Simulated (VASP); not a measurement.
# HfBe2 (P6/mmm) in VASP: notebook

Runs on HfBe2. Level: PBEsol. Tasks: single point, relaxation of cell and atoms.

Everything below comes from runs of VASP 6.6.1. Logs are shortened: lines on timing, memory, paths and dates and some standing lists are left out, and cuts for length are marked.

## 1. The cell of the first run

It takes space group P6/mmm (No. 191, hexagonal). The conventional cell has a = 3.758 Å, b = 3.758 Å, c = 3.147 Å, α = 90.00°, β = 90.00°, γ = 120.00°. Hf (site symmetry 6/mmm) has 12 Be at 2.68 Å and 2 Hf at 3.15 Å within 3.5 Å. Be (site symmetry -6m2) has 3 Be at 2.17 Å and 6 Hf at 2.68 Å within 2.9 Å.

## 2. Single point, PBEsol

INCAR reads:

```
PREC     = Accurate       # precision mode
ENCUT    = 520            # plane-wave cutoff, eV
EDIFF    = 1E-6           # SCF threshold, eV
ISMEAR   = -1             # smearing method
SIGMA    = 0.05           # smearing width, eV
LREAL    = F              # projectors in reciprocal space
LASPH    = T              # aspherical terms in the spheres
NELM     = 60             # most SCF steps
ALGO     = Normal         # electronic algorithm
ISIF     = 2              # what is computed and relaxed
LWAVE    = F              # write WAVECAR
LCHARG   = F              # write CHGCAR
GGA      = PS             # functional
NBANDS   = 14             # bands
```

KPOINTS reads:

```
Automatic mesh
0
Gamma
  13 13 14
```

POSCAR reads:

```
HfBe2
1.0
    3.7580920956      0.0000000000      0.0000000000
   -1.8790460478      3.2546032245      0.0000000000
    0.0000000000      0.0000000000      3.1469093897
Hf Be
1 2
Direct
    0.0000000000      0.0000000000      0.0000000000
    0.3333333333      0.6666666667      0.5000000000
    0.6666666667      0.3333333333      0.5000000000
```

Potentials or basis: VASP PAW PBE potentials, release 64 (Hf_pv, Be).

On the command line:

```console
> cat potpaw_PBE.64/Hf_pv/POTCAR potpaw_PBE.64/Be/POTCAR > POTCAR
> mpirun -np 1 vasp_std > vasp.out
```

OUTCAR:

```text
PREC = Accurate
   ENCUT = 520
   EDIFF = 1E-6
   ISMEAR = -1
   LREAL = F
   LASPH = T
   NELM = 60
   ISIF = 2
   GGA = PS

 ion  position               nearest neighbor table
   1  0.000  0.000  0.000-   2 2.68   3 2.68   2 2.68   3 2.68   2 2.68   2 2.68   3 2.68   3 2.68
                             3 2.68   3 2.68   2 2.68   2 2.68
   2  0.333  0.667  0.500-   3 2.17   3 2.17   3 2.17   1 2.68   1 2.68   1 2.68   1 2.68   1 2.68
                             1 2.68
   3  0.667  0.333  0.500-   2 2.17   2 2.17   2 2.17   1 2.68   1 2.68   1 2.68   1 2.68   1 2.68
                             1 2.68

  LATTYP: Found a hexagonal cell.
 ALAT       =     3.7580920956
 C/A-ratio  =     0.8373688855

  Lattice vectors:

 A1 = (   3.7580920956,   0.0000000000,   0.0000000000)
 A2 = (  -1.8790460478,   3.2546032245,   0.0000000000)
 A3 = (   0.0000000000,   0.0000000000,   3.1469093897)

Analysis of symmetry for initial positions (statically):
=====================================================================
 Subroutine PRICEL returns:
 Original cell was already a primitive cell.

 Routine SETGRP: Setting up the symmetry group for a
 hexagonal supercell.

 Subroutine GETGRP returns: Found 24 space group operations
 (whereof 24 operations were pure point group operations)
 out of a pool of 24 trial point group operations.

The static configuration has the point symmetry D_6h.

Analysis of symmetry for dynamics (positions and initial velocities):
=====================================================================
 Subroutine PRICEL returns:
 Original cell was already a primitive cell.

 Routine SETGRP: Setting up the symmetry group for a
 hexagonal supercell.

 Subroutine GETGRP returns: Found 24 space group operations
 (whereof 24 operations were pure point group operations)
 out of a pool of 24 trial point group operations.

The dynamic configuration has the point symmetry D_6h.

 Subroutine INISYM returns: Found 24 space group operations
 (whereof 24 operations are pure point group operations),
 and found     1 'primitive' translations

----------------------------------------------------------------------------------------

                                     Primitive cell

  volume of cell :      38.4902

  direct lattice vectors                    reciprocal lattice vectors
     3.758092096  0.000000000  0.000000000     0.266092468  0.153628558  0.000000000
    -1.879046048  3.254603224  0.000000000     0.000000000  0.307257116  0.000000000
     0.000000000  0.000000000  3.146909390     0.000000000  0.000000000  0.317772098

  length of vectors
     3.758092096  3.758092096  3.146909390     0.307257116  0.307257116  0.317772098

  position of ions in fractional coordinates (direct lattice)
     0.000000000  0.000000000  0.000000000
     0.333333333  0.666666667  0.500000000
     0.666666667  0.333333333  0.500000000

  ion indices of the primitive-cell ions
   primitive index   ion index
                 1           1
                 2           2
                 3           3

----------------------------------------------------------------------------------------

 KPOINTS: Automatic mesh

Automatic generation of k-mesh.
 Grid dimensions read from file:
 generate k-points for:   13   13   14

 Generating k-lattice:

  Cartesian coordinates                     Fractional coordinates (reciprocal lattice)
     0.020468651  0.011817581  0.000000000     0.076923077  0.000000000  0.000000000
     0.000000000  0.023635163  0.000000000     0.000000000  0.076923077  0.000000000
     0.000000000  0.000000000  0.022698007     0.000000000  0.000000000  0.071428571

  Length of vectors
     0.023635163  0.023635163  0.022698007

  Shift w.r.t. Gamma in fractional coordinates (k-lattice)
     0.000000000  0.000000000  0.000000000

 Subroutine IBZKPT returns following result:
 ===========================================

 Found    168 irreducible k-points:

 Following reciprocal coordinates:
            Coordinates               Weight
  0.000000  0.000000  0.000000      1.000000
  0.076923  0.000000  0.000000      6.000000
  0.153846  0.000000  0.000000      6.000000
  0.230769  0.000000  0.000000      6.000000
  0.307692  0.000000  0.000000      6.000000
  0.384615  0.000000  0.000000      6.000000
[... 16 lines left out ...]
  0.076923  0.000000  0.071429     12.000000
  0.153846  0.000000  0.071429     12.000000
 [... further k-points ...]
   k-points           NKPTS =    168   k-points in BZ     NKDIM =    168   number of bands    NBANDS=     14
   number of dos      NEDOS =    301   number of ions     NIONS =      3
   total plane-waves  NPLWV =  18816
   dimension x,y,z NGX =    28 NGY =   28 NGZ =   24
   dimension x,y,z NGXF=    56 NGYF=   56 NGZF=   48
   ions per type =               1   2
   NGX,Y,Z   is equivalent  to a cutoff of  12.39, 12.39, 12.68 a.u.
   NGXF,Y,Z  is equivalent  to a cutoff of  24.77, 24.77, 25.36 a.u.
 SYSTEM =  unknown system
   PREC   = accura    normal or accurate (medium, high low for compatibility)
   ISTART =      0    job   : 0-new  1-cont  2-samecut
   ICHARG =      2    charge: 1-file 2-atom 10-const
   ISPIN  =      1    spin polarized calculation?
   LNONCOLLINEAR =      F non collinear calculations
   LSORBIT =      F    spin-orbit coupling
   LASPH  =      T    aspherical Exc in radial PAW
   ENCUT  =  520.0 eV  38.22 Ry    6.18 a.u.   6.99  6.99  5.85*2*pi/ulx,y,z
   NELM   =     60;   NELMIN=  2; NELMDL= -5     # of ELM steps
   EDIFF  = 0.1E-05   stopping-criterion for ELM
   LREAL  =      F    real-space projection
   EDIFFG = 0.1E-04   stopping-criterion for IOM
   NSW    =      0    number of steps for IOM
   IBRION =     -1    ionic relax: 0-MD 1-quasi-New 2-CG
   NFREE  =      0    steps in history (QN), initial steepest desc. (CG)
   ISIF   =      2    stress and relaxation
   ISYM   =      2    0-nonsym 1-usesym 2-fastsym
   POTIM  = 0.5000    time-step for ionic-motion
   TEBEG  =    0.0;   TEEND  =   0.0 temperature during run
   PSTRESS=    0.0 pullay stress
   NELECT =      14.0000    total number of electrons
   NUPDOWN=      -1.0000    fix difference up-down
   EMIN   =  10.00;   EMAX   =-10.00  energy-range for DOS
   EFERMI =   0.00;   METHOD = LEGACY
   ISMEAR =    -1;   SIGMA  =   0.05  broadening in eV -4-tet -1-fermi 0-gaus
   EFERMI_NEDOS =   21; number of points for ismear=-14 and -15
   IALGO  =     38    algorithm
   IMIX   =      4    mixing-type and parameters
     AMIX     =   0.40;   BMIX     =  1.00
     AMIX_MAG =   1.60;   BMIX_MAG =  1.00
  volume/ion in A,a.u.               =      12.83        86.58
  Fermi-wavevector in a.u.,A,eV,Ry     =   1.168605  2.208343 18.580617  1.365637
  Thomas-Fermi vector in A             =   2.305089
   LORBIT       =      0    0 simple, 1 ext, 2 COOP (PROOUT), +10 PAW based schemes
   GGA     = PS    functional components
   LHFCALC =     F    Hartree Fock is set to
   AEXX    =    0.0000 exact exchange contribution
   IVDW    =     0    specifies the selected vdW correction
   LEPSILON=     F    determine dielectric tensor
   LRPA    =     F    only Hartree local field effects (RPA)
 non-spin polarized calculation
  energy-cutoff  :      520.00
  volume of cell :       38.49
 maximum number of plane-waves:      1060
 NGX is ok and might be reduce to    28
   NGX = 13   NGY = 13   NGZ = 11

 number of electron      14.0000000 magnetization

 Free energy of the ion-electron system (eV)
  ---------------------------------------------------
  ext. energy  EPLUGINS =         0.00000000
  ---------------------------------------------------
  free energy    TOTEN  =       -18.98951877 eV

  energy without entropy =      -18.97547365  energy(sigma->0) =      -18.98249621

 E-fermi :   4.5309     XC(G=0): -11.0416

 val. band max:        4.5201455036   @ k =   0.3846   0.0769   0.2857
 cond. band min:       4.5334610347   @ k =   0.3077   0.0769   0.1429
 fundamental gap:      0.0133155311
 Fermi energy:         4.5308917539

 k-point     1 :       0.0000    0.0000    0.0000
  band No.  band energies     occupation
      1     -25.2563      2.00000
      2     -25.2563      2.00000
      3     -24.9581      2.00000
      4      -3.5483      2.00000
      5       3.4784      2.00000
      6       3.4784      2.00000
      7       4.0800      1.99976
      8       8.4529      0.00000
      9       9.2113      0.00000
     10       9.2113      0.00000
     11      10.3196      0.00000
     12      10.3196      0.00000
     13      10.7585      0.00000
     14      13.1329      0.00000

 k-point     2 :       0.0769    0.0000    0.0000
  band No.  band energies     occupation
      1     -25.2637      2.00000
      2     -25.2582      2.00000
      3     -24.9573      2.00000
      4      -3.4560      2.00000
      5       3.3225      2.00000
      6       3.5383      2.00000
      7       4.0844      1.99974
      8       7.9765      0.00000
      9       9.1838      0.00000
     10       9.7909      0.00000
     11       9.9692      0.00000
     12      10.0912      0.00000
     13      11.0333      0.00000
     14      13.4825      0.00000

 k-point     3 :       0.1538    0.0000    0.0000
  band No.  band energies     occupation
      1     -25.2840      2.00000
      2     -25.2633      2.00000
      3     -24.9551      2.00000
      4      -3.1851      2.00000
      5       2.9118      2.00000
      6       3.7090      2.00000
      7       4.0862      1.99973
      8       7.3662      0.00000
      9       9.1092      0.00000
     10       9.2829      0.00000
     11       9.6167      0.00000
     12      10.6825      0.00000
     13      11.8149      0.00000
     14      14.0938      0.00000

 k-point     4 :       0.2308    0.0000    0.0000
  band No.  band energies     occupation
      1     -25.3124      2.00000
      2     -25.2706      2.00000
      3     -24.9519      2.00000
      4      -2.7545      2.00000
      5       2.3590      2.00000
      6       3.9637      1.99998
      7       4.0399      1.99989
      8       6.8608      0.00000
      9       8.6939      0.00000
     10       9.0074      0.00000
     11       9.1289      0.00000
     12      11.5337      0.00000
     13      12.9185      0.00000
     14      14.5788      0.00000

 k-point     5 :       0.3077    0.0000    0.0000
  band No.  band energies     occupation
      1     -25.3424      2.00000
      2     -25.2783      2.00000
      3     -24.9486      2.00000
      4      -2.1975      2.00000
      5       1.7430      2.00000
      6       3.9064      1.99999
      7       4.2553      1.99196
      8       6.4806      0.00000
      9       8.3804      0.00000
     10       8.7186      0.00000
     11       8.9035      0.00000
[... 276 lines left out ...]
 k-point    22 :       0.0000    0.0000    0.0714
  band No.  band energies     occupation
      1     -25.2537      2.00000
      2     -25.2537      2.00000
      3     -24.9827      2.00000
      4      -3.4559      2.00000
      5       3.5479      2.00000
      6       3.5479      2.00000
      7       4.0662      1.99982
      8       8.3464      0.00000
      9       8.4556      0.00000
     10       8.4556      0.00000
     11      10.7417      0.00000
     12      11.1902      0.00000
     13      11.1902      0.00000
     14      12.8573      0.00000

 k-point    23 :       0.0769    0.0000    0.0714
  band No.  band energies     occupation
      1     -25.2611      2.00000
      2     -25.2556      2.00000
      3     -24.9819      2.00000
      4      -3.3638      2.00000
      5       3.3867      2.00000
      6       3.6034      2.00000
      7       4.0791      1.99976
      8       7.6298      0.00000
      9       8.4034      0.00000
     10       9.1617      0.00000
     11      10.8319      0.00000
     12      10.9404      0.00000
     13      11.0691      0.00000
     14      13.2170      0.00000

 k-point    24 :       0.1538    0.0000    0.0714
  band No.  band energies     occupation
      1     -25.2813      2.00000
      2     -25.2607      2.00000
      3     -24.9796      2.00000
      4      -3.0936      2.00000
      5       2.9643      2.00000
      6       3.7595      2.00000
      7       4.1044      1.99960
      8       6.9614      0.00000
      9       8.2755      0.00000
     10       9.3958      0.00000
     11      10.4938      0.00000
     12      10.8425      0.00000
     13      11.7800      0.00000
     14      13.7415      0.00000

 [... further k-points ...]
[... 5 lines left out ...]
  --------------------------------------------------------------------------------------
  -------------------------------------------------------------------------------------
  Total        0.0382900      0.0382900      0.0058586     -0.0000000     -0.0000000      0.0000000
  in kB        1.5938455      1.5938455      0.2438697     -0.0000000     -0.0000000      0.0000000
  external PRESSURE =       1.1438535 kB  Pullay stress =       0.0000000 kB

 VOLUME and BASIS-vectors are now :
 -----------------------------------------------------------------------------
  energy-cutoff  :      520.00
  volume of cell :       38.49
      direct lattice vectors                 reciprocal lattice vectors
     3.758092096  0.000000000  0.000000000     0.266092468  0.153628558  0.000000000
    -1.879046048  3.254603224  0.000000000     0.000000000  0.307257116  0.000000000
     0.000000000  0.000000000  3.146909390     0.000000000  0.000000000  0.317772098

 POSITION                                       TOTAL-FORCE (eV/Angst)
 -----------------------------------------------------------------------------------
      0.00000      0.00000      0.00000        -0.000000      0.000000     -0.000000
     -0.00000      2.16974      1.57345         0.000000     -0.000000     -0.000000
      1.87905      1.08487      1.57345        -0.000000      0.000000      0.000000
 -----------------------------------------------------------------------------------
    total drift:                               -0.000000      0.000000      0.000000

  FREE ENERGIE OF THE ION-ELECTRON SYSTEM (eV)
  ---------------------------------------------------
  free  energy   TOTEN  =       -18.9895187731 eV

  energy  without entropy=      -18.9754736497  energy(sigma->0) =      -18.98249621
```

Run time: 52 s. Hardware: 1 thread of AMD EPYC 9755, shared host; peak memory 0.18 GiB.

Results:

```yaml
Free_energy: -18.9895 eV
Pressure: 0.1 GPa
Band_gap_on_the_k_mesh: zero (bands 7 and 8 overlap by 2.78 eV)
```

Stress tensor (GPa, compression positive):
```
0.16 0.00 0.00
0.00 0.16 0.00
0.00 0.00 0.02
```

Caveat: the PAW data sets were made with another functional, which shifts forces and pressure a little; spin-orbit coupling is left out, which moves the levels of the heavy elements.

## 3. Relaxation of cell and atoms, PBEsol

This run uses another cell than the first one, of 13.07 Å³/atom.

INCAR reads:

```
SYSTEM = HfBe2
PREC = Accurate
ENCUT = 600
EDIFF = 1E-6
ISMEAR = -1
SIGMA = 0.05
LREAL = .FALSE.
LASPH = .TRUE.
NELM = 60
ALGO = Normal
ISIF = 3
LWAVE = .FALSE.
LCHARG = .FALSE.
GGA = PS
IBRION = 2
NSW = 80
EDIFFG = -0.03
```

KPOINTS reads:

```
Automatic mesh
0
G
  13 13 14
  0 0 0
```

POSCAR reads:

```
HfBe2
1.0
    3.7795010000      0.0000000000      0.0000000000
   -1.8897505000      3.2731438796      0.0000000000
    0.0000000000      0.0000000000      3.1699580000
Hf Be
1 2
Direct
    0.0000000000      0.0000000000      0.0000000000
    0.3333330000      0.6666670000      0.5000000000
    0.6666670000      0.3333330000      0.5000000000
```

Potentials or basis: VASP PAW PBE potentials, release 64 (Hf_pv, Be).

On the command line:

```console
> cat potpaw_PBE.64/Hf_pv/POTCAR potpaw_PBE.64/Be/POTCAR > POTCAR
> mpirun -np 1 vasp_std > vasp.out
```

Wall time 2.1 min (1 thread of AMD EPYC 9755, shared host); peak memory 0.22 GiB.

It converged, with:

- Free energy: -18.9899 eV
- Relaxed volume: 12.84 Å³/atom
- Relaxed cell: a = 3.758 Å, b = 3.758 Å, c = 3.148 Å, α = 90.00°, β = 90.00°, γ = 120.00°
- Space group after relaxing (to 0.1 Å): P6/mmm (No. 191)
- Energy gained by relaxing: 1.7 meV/atom
- Ionic steps: 3
- Pressure after relaxing: 0.0 GPa
- Band gap on the k mesh: zero (bands 7 and 8 overlap by 2.79 eV)

Stress tensor (GPa, compression positive):
```
 0.07  0.00  0.00
 0.00  0.07  0.00
 0.00  0.00 -0.11
```

The path:
```csv
step,energy change (eV),largest force (eV/Å),pressure (GPa),volume (Å³)
1,0.0000,0.0000,-2.29,39.22
2,-0.0038,0.0000,1.23,38.16
3,-0.0051,0.0000,0.01,38.52
```

Final structure:
```
Hf Be
1.0
     3.75846    0.00000    0.00000
    -1.87923    3.25492    0.00000
     0.00000    0.00000    3.14846
Hf Be
1 2
Direct
  0.00000 0.00000 0.00000
  0.33333 0.66667 0.50000
  0.66667 0.33333 0.50000
```

Levels at points of the mesh, in eV from the Fermi level:
```
           k point  band 3  band 4  band 5  band 6  band 7  band 8  band 9  band 10  band 11
(0.00, 0.00, 0.00)  -29.49   -8.08   -1.05   -1.05   -0.45    3.91    4.68     4.68     5.79
(0.00, 0.00, 0.50)  -29.74   -4.86   -3.90    0.42    0.42    1.81    1.81     2.85     2.85
```

Caveat: the PAW data sets were made with another functional, which shifts forces and pressure a little; spin-orbit coupling is left out, which moves the levels of the heavy elements.
